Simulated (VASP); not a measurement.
# NaTiO2 (R-3m) in VASP: further runs

The runs below take NaTiO2 through single point, with PBEsol.

All numbers are computed with VASP 6.6.1; they aren't measurements. Logs are shortened: lines on timing, memory, paths and dates and some standing lists are left out, and cuts for length are marked.

### 1 The cell of the first run

The structure is trigonal, space group R-3m (No. 166). The conventional cell has a = 3.063 Å, b = 3.063 Å, c = 16.463 Å, α = 90.00°, β = 90.00°, γ = 120.00°. Within 3.1 Å of Na (site symmetry -3m) lie 6 O at 2.38 Å and 6 Na at 3.06 Å. Within 2.8 Å of Ti (site symmetry -3m) lie 6 O at 2.11 Å. O (site symmetry 3m) has 3 Ti at 2.11 Å and 3 Na at 2.38 Å and 3 O at 2.89 Å within 2.9 Å.

### 2 Single point, PBEsol

Contents of INCAR:

```
SYSTEM = NaTiO2
PREC = Accurate
ENCUT = 520
EDIFF = 1E-6
ISMEAR = -1
SIGMA = 0.1
LREAL = .FALSE.
LASPH = .TRUE.
NELM = 60
ALGO = Normal
ISIF = 2
LWAVE = .FALSE.
LCHARG = .FALSE.
GGA = PS
NBANDS = 24
```

Contents of KPOINTS:

```
regular mesh
0
G
  10 10 10
  0 0 0
```

Contents of POSCAR:

```
NaTiO2
1.0
    1.5312936036      0.8840930594      5.4875696683
   -1.5312936036      0.8840930594      5.4875696683
    0.0000000000     -1.7681861189      5.4875696683
Na Ti O
1 1 2
Direct
    0.0000000000      0.0000000000      0.0000000000
    0.5000000000      0.5000000000      0.5000000000
    0.7638040000      0.7638040000      0.7638040000
    0.2361960000      0.2361960000      0.2361960000
```

Potentials or basis: VASP PAW PBE potentials, release 64 (Na_pv, Ti_sv, O).

Command:

```sh
> cat potpaw_PBE.64/Na_pv/POTCAR potpaw_PBE.64/Ti_sv/POTCAR potpaw_PBE.64/O/POTCAR > POTCAR
> mpirun -np 1 vasp_std > vasp.out
```

OUTCAR:

```text
SYSTEM = NaTiO2
   PREC = Accurate
   ENCUT = 520
   EDIFF = 1E-6
   ISMEAR = -1
   LREAL = .FALSE.
   LASPH = .TRUE.
   NELM = 60
   ISIF = 2
   GGA = PS

 ion  position               nearest neighbor table
   1  0.000  0.000  0.000-
   2  0.500  0.500  0.500-   4 2.11   4 2.11   3 2.11   3 2.11   4 2.11   3 2.11
   3  0.764  0.764  0.764-   2 2.11   2 2.11   2 2.11
   4  0.236  0.236  0.236-   2 2.11   2 2.11   2 2.11

  LATTYP: Found a trigonal (rhomboedric) cell.
 ALAT       =     5.7654055801
 COS(alpha) =     0.8589128682

  Lattice vectors:

 A1 = (   1.5312936036,   0.8840930594,   5.4875696683)
 A2 = (  -1.5312936036,   0.8840930594,   5.4875696683)
 A3 = (   0.0000000000,  -1.7681861189,   5.4875696683)

Analysis of symmetry for initial positions (statically):
=====================================================================
 Subroutine PRICEL returns:
 Original cell was already a primitive cell.

 Routine SETGRP: Setting up the symmetry group for a
 trigonal (rhombohedral) supercell.

 Subroutine GETGRP returns: Found 12 space group operations
 (whereof 12 operations were pure point group operations)
 out of a pool of 12 trial point group operations.

The static configuration has the point symmetry D_3d.

Analysis of symmetry for dynamics (positions and initial velocities):
=====================================================================
 Subroutine PRICEL returns:
 Original cell was already a primitive cell.

 Routine SETGRP: Setting up the symmetry group for a
 trigonal (rhombohedral) supercell.

 Subroutine GETGRP returns: Found 12 space group operations
 (whereof 12 operations were pure point group operations)
 out of a pool of 12 trial point group operations.

The dynamic configuration has the point symmetry D_3d.

 Subroutine INISYM returns: Found 12 space group operations
 (whereof 12 operations are pure point group operations),
 and found     1 'primitive' translations

----------------------------------------------------------------------------------------

                                     Primitive cell

[... 80 lines left out ...]
   dimension x,y,z NGXF=    96 NGYF=   96 NGZF=   96
   ions per type =               1   1   2
   NGX,Y,Z   is equivalent  to a cutoff of  13.84, 13.84, 13.84 a.u.
   NGXF,Y,Z  is equivalent  to a cutoff of  27.68, 27.68, 27.68 a.u.
 SYSTEM =  NaTiO2
   PREC   = accura    normal or accurate (medium, high low for compatibility)
   ISTART =      0    job   : 0-new  1-cont  2-samecut
   ICHARG =      2    charge: 1-file 2-atom 10-const
   ISPIN  =      1    spin polarized calculation?
   LNONCOLLINEAR =      F non collinear calculations
   LSORBIT =      F    spin-orbit coupling
   LASPH  =      T    aspherical Exc in radial PAW
   ENCUT  =  520.0 eV  38.22 Ry    6.18 a.u.  10.72 10.72 10.72*2*pi/ulx,y,z
   NELM   =     60;   NELMIN=  2; NELMDL= -5     # of ELM steps
   EDIFF  = 0.1E-05   stopping-criterion for ELM
   LREAL  =      F    real-space projection
[... 7 lines left out ...]
   TEBEG  =    0.0;   TEEND  =   0.0 temperature during run
   PSTRESS=    0.0 pullay stress
   NELECT =      31.0000    total number of electrons
   NUPDOWN=      -1.0000    fix difference up-down
   EMIN   =  10.00;   EMAX   =-10.00  energy-range for DOS
   EFERMI =   0.00;   METHOD = LEGACY
   ISMEAR =    -1;   SIGMA  =   0.10  broadening in eV -4-tet -1-fermi 0-gaus
   EFERMI_NEDOS =   21; number of points for ismear=-14 and -15
   IALGO  =     38    algorithm
   IMIX   =      4    mixing-type and parameters
     AMIX     =   0.40;   BMIX     =  1.00
     AMIX_MAG =   1.60;   BMIX_MAG =  1.00
  volume/ion in A,a.u.               =      11.14        75.20
  Fermi-wavevector in a.u.,A,eV,Ry     =   1.450439  2.740932 28.623575  2.103773
  Thomas-Fermi vector in A             =   2.568051
   LORBIT       =      0    0 simple, 1 ext, 2 COOP (PROOUT), +10 PAW based schemes
   GGA     = PS    functional components
   LHFCALC =     F    Hartree Fock is set to
   AEXX    =    0.0000 exact exchange contribution
   IVDW    =     0    specifies the selected vdW correction
   LEPSILON=     F    determine dielectric tensor
   LRPA    =     F    only Hartree local field effects (RPA)
 non-spin polarized calculation
  energy-cutoff  :      520.00
  volume of cell :       44.57
 maximum number of plane-waves:      1219
 NGX is ok and might be reduce to    48
   NGX = 21   NGY = 21   NGZ = 21

 number of electron      31.0000003 magnetization

 Free energy of the ion-electron system (eV)
  ---------------------------------------------------
  ext. energy  EPLUGINS =         0.00000000
  ---------------------------------------------------
  free energy    TOTEN  =       -30.17104260 eV

  energy without entropy =      -30.09276084  energy(sigma->0) =      -30.13190172

 E-fermi :   6.7533     XC(G=0): -11.1315

 val. band max:        6.7488019949   @ k =   0.3000   0.1000   0.1000
 cond. band min:       6.7616420007   @ k =   0.5000   0.3000   0.2000
 fundamental gap:      0.0128400058
 Fermi energy:         6.7533011779

 k-point     1 :       0.0000    0.0000    0.0000
  band No.  band energies     occupation
      1     -51.3942      2.00000
      2     -27.7302      2.00000
      3     -27.6027      2.00000
      4     -27.6027      2.00000
      5     -17.5286      2.00000
      6     -17.4153      2.00000
[... 637 lines left out ...]
     23      15.0802      0.00000
     24      17.0378      0.00000

 [... further k-points ...]

------------------------ aborting loop because EDIFF is reached ----------------------------------------

  FORCE on cell =-STRESS in cart. coord.  units (eV):
  Direction    XX          YY          ZZ          XY          YZ          ZX
  --------------------------------------------------------------------------------------
  -------------------------------------------------------------------------------------
  Total       -3.3618584     -3.3618606     -1.6341153     -0.0000000      0.0000000      0.0000000
  in kB     -120.8376455   -120.8377234    -58.7361576     -0.0000000      0.0000000      0.0000000
  external PRESSURE =    -100.1371755 kB  Pullay stress =       0.0000000 kB

 VOLUME and BASIS-vectors are now :
 -----------------------------------------------------------------------------
  energy-cutoff  :      520.00
  volume of cell :       44.57
      direct lattice vectors                 reciprocal lattice vectors
     1.531293604  0.884093059  5.487569668     0.326521314  0.188517108  0.060743344
    -1.531293604  0.884093059  5.487569668    -0.326521314  0.188517108  0.060743344
     0.000000000 -1.768186119  5.487569668     0.000000000 -0.377034216  0.060743344

 POSITION                                       TOTAL-FORCE (eV/Angst)
 -----------------------------------------------------------------------------------
      0.00000      0.00000      0.00000         0.000000     -0.000000      0.000000
      0.00000     -0.00000      8.23135        -0.000000     -0.000000      0.000000
      0.00000     -0.00000     12.57428         0.000000     -0.000000      0.454310
      0.00000     -0.00000      3.88843         0.000000      0.000000     -0.454310
 -----------------------------------------------------------------------------------
    total drift:                                0.000000      0.000000      0.000000

  FREE ENERGIE OF THE ION-ELECTRON SYSTEM (eV)
  ---------------------------------------------------
  free  energy   TOTEN  =       -30.1710426033 eV

  energy  without entropy=      -30.0927608356  energy(sigma->0) =      -30.13190172
```

stdout:

```text
POSCAR found type information on POSCAR NaTiO
 POSCAR found :  3 types and       4 ions
 scaLAPACK will be used
 -----------------------------------------------------------------------------
|                                                                             |
|                                                                             |
|     You enforced a specific xc type in the INCAR file but a different       |
|     I HOPE YOU KNOW WHAT YOU ARE DOING!                                     |
|                                                                             |
 -----------------------------------------------------------------------------

 LDA part: xc-table for (Slater+PW92), standard interpolation
 POSCAR, INCAR and KPOINTS ok, starting setup
 FFT: planning ... GRIDC
 FFT: planning ... GRID_SOFT
 FFT: planning ... GRID
 WAVECAR not read
 entering main loop
```

Run time: 3.9 min. Hardware: 1 thread of Intel Xeon Platinum 8559C (Emerald Rapids), shared host; peak memory 0.38 GiB.

What came out:

```yaml
Free_energy: -30.1710 eV
Pressure: -10.0 GPa
Largest_force: 0.454 eV/Å
Band_gap_on_the_k_mesh: zero (an odd number of electrons rules out a gap without spin polarisation)
```

Forces on the atoms (eV/Å):
```
Na   0.000  0.000  0.000
Ti   0.000  0.000  0.000
O    0.000  0.000  0.454
O    0.000  0.000 -0.454
```

Caveat: the cell stands under tension; the PAW data sets were made with another functional, which shifts forces and pressure a little; an odd number of electrons without spin polarisation forces a metal; a magnetic or distorted state may lie lower; semilocal functionals often make such compounds metallic where correlation or magnetic order opens a gap, which also shifts bond lengths.

### 3 Single point, PBEsol

This run uses another cell than the first one, of 11.41 Å³/atom.

Contents of INCAR:

```
SYSTEM = NaTiO2
PREC     = Accurate       ! precision mode
ENCUT    = 520            ! plane-wave cutoff, eV
EDIFF    = 1E-6           ! SCF threshold, eV
ISMEAR   = -1             ! smearing method
SIGMA    = 0.1            ! smearing width, eV
LREAL    = .FALSE.        ! projectors in reciprocal space
LASPH    = .TRUE.         ! aspherical terms in the spheres
NELM     = 100            ! most SCF steps
ALGO     = Normal         ! electronic algorithm
ISIF     = 2              ! what is computed and relaxed
LWAVE    = .FALSE.        ! write WAVECAR
LCHARG   = .FALSE.        ! write CHGCAR
GGA      = PS             ! functional
NBANDS   = 24             ! bands
```

Contents of KPOINTS:

```
Automatic mesh
0
G
  10 10 10
  0 0 0
```

Contents of POSCAR:

```
NaTiO2
1.0
    1.5433515300      0.8910547087      5.5307806574
   -1.5433515300      0.8910547087      5.5307806574
    0.0000000000     -1.7821094175      5.5307806574
Na Ti O
1 1 2
Direct
    0.0000000000      0.0000000000      0.0000000000
    0.5000000000      0.5000000000      0.5000000000
    0.7638040000      0.7638040000      0.7638040000
    0.2361960000      0.2361960000      0.2361960000
```

Potentials or basis: VASP PAW PBE potentials, release 64 (Na_pv, Ti_sv, O).

Command:

```sh
> cat potpaw_PBE.64/Na_pv/POTCAR potpaw_PBE.64/Ti_sv/POTCAR potpaw_PBE.64/O/POTCAR > POTCAR
> mpirun -np 1 vasp_std > vasp.out
```

Wall time 3.4 min (1 thread of Intel Xeon Platinum 8559C (Emerald Rapids), shared host); peak memory 0.37 GiB.

The run converged. Its results:

| Item | Value |
| --- | --- |
| Free energy | -30.0967 eV |
| Pressure | -12.8 GPa |
| Largest force | 0.633 eV/Å |
| Band gap on the k mesh | zero (an odd number of electrons rules out a gap without spin polarisation) |

Forces in eV/Å, atoms in the order of the input:
```
Na   0.000  0.000  0.000
Ti   0.000  0.000  0.000
O    0.000  0.000  0.633
O    0.000  0.000 -0.633
```

Stress tensor (GPa, compression positive):
```
-14.79   0.00   0.00
  0.00 -14.79   0.00
  0.00   0.00  -8.67
```

Levels at points of the mesh, in eV from the Fermi level:
```
           k point  band 12  band 13  band 14  band 15  band 16  band 17  band 18  band 19
(0.00, 0.00, 0.00)    -5.49    -3.93    -3.52    -3.52     0.16     0.16     0.72     1.59
(0.50, 0.00, 0.00)    -5.47    -5.29    -4.65    -4.29    -0.42     1.29     1.34     2.74
(0.50, 0.50, 0.00)    -5.28    -5.17    -4.42    -4.30    -0.64     1.29     1.36     2.92
(0.50, 0.50, 0.50)    -5.46    -5.11    -3.58    -3.58     0.17     0.17     0.75     2.77
```

Caveat: the cell stands under tension; the PAW data sets were made with another functional, which shifts forces and pressure a little; an odd number of electrons without spin polarisation forces a metal; a magnetic or distorted state may lie lower; semilocal functionals often make such compounds metallic where correlation or magnetic order opens a gap, which also shifts bond lengths.

### 4 Single point, PBEsol

This run uses another cell than the first one, of 11.67 Å³/atom.

Contents of INCAR:

```
PREC     = Accurate       # precision mode
ENCUT    = 520            # plane-wave cutoff, eV
EDIFF    = 1E-6           # SCF threshold, eV
ISMEAR   = -1             # smearing method
SIGMA    = 0.1            # smearing width, eV
LREAL    = F              # projectors in reciprocal space
LASPH    = T              # aspherical terms in the spheres
NELM     = 60             # most SCF steps
ALGO     = Normal         # electronic algorithm
ISIF     = 2              # what is computed and relaxed
LWAVE    = F              # write WAVECAR
LCHARG   = T              # write CHGCAR
GGA      = PS             # functional
LELF     = T              # ELF
LVHAR    = T            
NBANDS   = 24             # bands
```

Contents of KPOINTS:

```
Automatic mesh
0
Gamma
  10 10 10
```

Contents of POSCAR:

```
NaTiO2
1.0
    1.5552239314      0.8979092451      5.5733267960
   -1.5552239314      0.8979092451      5.5733267960
    0.0000000000     -1.7958184902      5.5733267960
Na Ti O
1 1 2
Direct
    0.0000000000      0.0000000000      0.0000000000
    0.5000000000      0.5000000000      0.5000000000
    0.7638040000      0.7638040000      0.7638040000
    0.2361960000      0.2361960000      0.2361960000
```

Potentials or basis: VASP PAW PBE potentials, release 64 (Na_pv, Ti_sv, O).

Command:

```sh
> cat potpaw_PBE.64/Na_pv/POTCAR potpaw_PBE.64/Ti_sv/POTCAR potpaw_PBE.64/O/POTCAR > POTCAR
> mpirun -np 1 vasp_std > vasp.out
```

OUTCAR:

```text
PREC = Accurate
   ENCUT = 520
   EDIFF = 1E-6
   ISMEAR = -1
   LREAL = F
   LASPH = T
   NELM = 60
   ISIF = 2
   GGA = PS

 ion  position               nearest neighbor table
   1  0.000  0.000  0.000-
   2  0.500  0.500  0.500-   4 2.14   4 2.14   3 2.14   3 2.14   4 2.14   3 2.14
   3  0.764  0.764  0.764-   2 2.14   2 2.14   2 2.14
   4  0.236  0.236  0.236-   2 2.14   2 2.14   2 2.14

  LATTYP: Found a trigonal (rhomboedric) cell.
 ALAT       =     5.8555045952
 COS(alpha) =     0.8589128682

  Lattice vectors:

 A1 = (   1.5552239314,   0.8979092451,   5.5733267960)
 A2 = (  -1.5552239314,   0.8979092451,   5.5733267960)
 A3 = (   0.0000000000,  -1.7958184902,   5.5733267960)

Analysis of symmetry for initial positions (statically):
=====================================================================
 Subroutine PRICEL returns:
 Original cell was already a primitive cell.

 Routine SETGRP: Setting up the symmetry group for a
 trigonal (rhombohedral) supercell.

[... 167 lines left out ...]

  energy without entropy =      -29.92196000  energy(sigma->0) =      -29.96361083

 E-fermi :   6.2640     XC(G=0): -10.8898

 val. band max:        6.2638684795   @ k =  -0.4000   0.5000   0.3000
 cond. band min:       6.2761034515   @ k =   0.2000   0.2000   0.0000
 fundamental gap:      0.0122349720
 Fermi energy:         6.2640131078

 k-point     1 :       0.0000    0.0000    0.0000
  band No.  band energies     occupation
      1     -51.9247      2.00000
      2     -28.2357      2.00000
      3     -28.1445      2.00000
      4     -28.1445      2.00000
      5     -17.9588      2.00000
      6     -17.8765      2.00000
[... 637 lines left out ...]
     23      14.4096      0.00000
     24      16.2693      0.00000

 [... further k-points ...]

------------------------ aborting loop because EDIFF is reached ----------------------------------------

  FORCE on cell =-STRESS in cart. coord.  units (eV):
  Direction    XX          YY          ZZ          XY          YZ          ZX
  --------------------------------------------------------------------------------------
  -------------------------------------------------------------------------------------
  Total       -5.0358920     -5.0358952     -3.2887681     -0.0000000     -0.0000000      0.0000000
  in kB     -172.7809495   -172.7810609   -112.8373046     -0.0000000     -0.0000000      0.0000000
  external PRESSURE =    -152.7997717 kB  Pullay stress =       0.0000000 kB

 VOLUME and BASIS-vectors are now :
 -----------------------------------------------------------------------------
  energy-cutoff  :      520.00
  volume of cell :       46.70
      direct lattice vectors                 reciprocal lattice vectors
     1.555223931  0.897909245  5.573326796     0.321497110  0.185616383  0.059808683
    -1.555223931  0.897909245  5.573326796    -0.321497110  0.185616383  0.059808683
     0.000000000 -1.795818490  5.573326796     0.000000000 -0.371232767  0.059808683

 POSITION                                       TOTAL-FORCE (eV/Angst)
 -----------------------------------------------------------------------------------
      0.00000      0.00000      0.00000        -0.000000     -0.000000     -0.000000
      0.00000      0.00000      8.35999         0.000000      0.000000      0.000000
      0.00000      0.00000     12.77079        -0.000000      0.000000      0.793586
      0.00000      0.00000      3.94919        -0.000000     -0.000000     -0.793586
 -----------------------------------------------------------------------------------
    total drift:                                0.000000      0.000000      0.000000

  FREE ENERGIE OF THE ION-ELECTRON SYSTEM (eV)
  ---------------------------------------------------
  free  energy   TOTEN  =       -30.0052616490 eV

  energy  without entropy=      -29.9219600044  energy(sigma->0) =      -29.96361083
```

Run time: 3.7 min. Hardware: 1 thread of Intel Xeon Platinum 8559C (Emerald Rapids), shared host; peak memory 0.39 GiB.

What came out:

| Item | Value |
| --- | --- |
| Free energy | -30.0053 eV |
| Pressure | -15.3 GPa |
| Largest force | 0.794 eV/Å |
| Band gap on the k mesh | zero (an odd number of electrons rules out a gap without spin polarisation) |

Forces on the atoms (eV/Å):
```
Na   0.000  0.000  0.000
Ti   0.000  0.000  0.000
O    0.000  0.000  0.794
O    0.000  0.000 -0.794
```

Caveat: the cell stands under tension; the PAW data sets were made with another functional, which shifts forces and pressure a little; an odd number of electrons without spin polarisation forces a metal; a magnetic or distorted state may lie lower; semilocal functionals often make such compounds metallic where correlation or magnetic order opens a gap, which also shifts bond lengths.

### 5 Overview

| cell | gap on the mesh (eV) | pressure (GPa) | largest force (eV/Å) |
| --- | --- | --- | --- |
| a = 5.765 Å, angles 30.8°, 4 atoms | none | -10.0 | 0.45 |
| a = 5.811 Å, angles 30.8°, 4 atoms | none | -12.8 | 0.63 |
| a = 5.856 Å, angles 30.8°, 4 atoms | none | -15.3 | 0.79 |

Alike in all rows: task single point; level PBEsol; potentials or basis VASP PAW PBE potentials, release 64 (Na_pv, Ti_sv, O); no spin polarisation; k mesh 10 × 10 × 10; cutoff (eV) 520; smearing fermi-dirac 0.1 eV.

Caveats: the cell stands under tension; the PAW data sets were made with another functional, which shifts forces and pressure a little; an odd number of electrons without spin polarisation forces a metal; a magnetic or distorted state may lie lower; semilocal functionals often make such compounds metallic where correlation or magnetic order opens a gap, which also shifts bond lengths.

Absolute energies hang on the potentials; compare differences alone.
